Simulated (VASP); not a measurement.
Crystal: Al2Pd.

```
CELL_PARAMETERS angstrom
0.00000 2.94954 2.94954
2.94954 0.00000 2.94954
2.94954 2.94954 0.00000
ATOMIC_POSITIONS crystal
Pd 0.00000 0.00000 0.00000
Al 0.75000 0.75000 0.75000
Al 0.25000 0.25000 0.25000
```

The cell comes from a database or a generator and needn't be the stable form of this composition.

| Item | Value |
| --- | --- |
| Program | VASP 6.6.1 |
| Task | single point |
| Functional | PBEsol |
| Potentials or basis | VASP PAW PBE potentials, release 64 (Pd, Al) |
| Cutoff | 520 eV |
| k mesh | 8 × 8 × 8 |
| Occupations | fermi-dirac, width 0.05 eV |
| Spin | no spin polarisation |

On this cell: pressure -0.6 GPa; largest force zero by symmetry; band gap on the k mesh none (metal or under the smearing width).

The same run follows on a disturbed copy (atoms moved at random, drawn with an rms of 0.05 Å):

```
Pd Al
1.0
     0.00000    2.94954    2.94954
     2.94954    0.00000    2.94954
     2.94954    2.94954    0.00000
Pd Al
1 2
Direct
  0.00051 0.00242 0.99293
  0.74856 0.74832 0.75438
  0.25303 0.24903 0.24904
```

What changes?

The energy (extrapolated to zero smearing) moves by +1.5 meV/atom; pressure -0.6 GPa; largest force 0.238 eV/Å; band gap on the k mesh none (metal or under the smearing width).

Forces on the atoms (eV/Å):
```
Pd   0.108  0.199 -0.073
Al  -0.102 -0.106  0.089
Al  -0.006 -0.093 -0.016
```

Stress tensor (GPa, compression positive):
```
-0.59 -0.31  0.04
-0.31 -0.62  0.28
 0.04  0.28 -0.58
```

Caveats: the PAW data sets were made with another functional, which shifts forces and pressure a little.

Run times: of two timed runs behind this (PBEsol single point; inputs of 3 atoms), the shorter took 13 s of wall time and the longer 92 s, on one MPI rank of Intel Xeon Platinum 8375C (Ice Lake). Launch command: `mpirun -np 1 vasp_std > vasp.out`. The hosts were shared with other jobs.
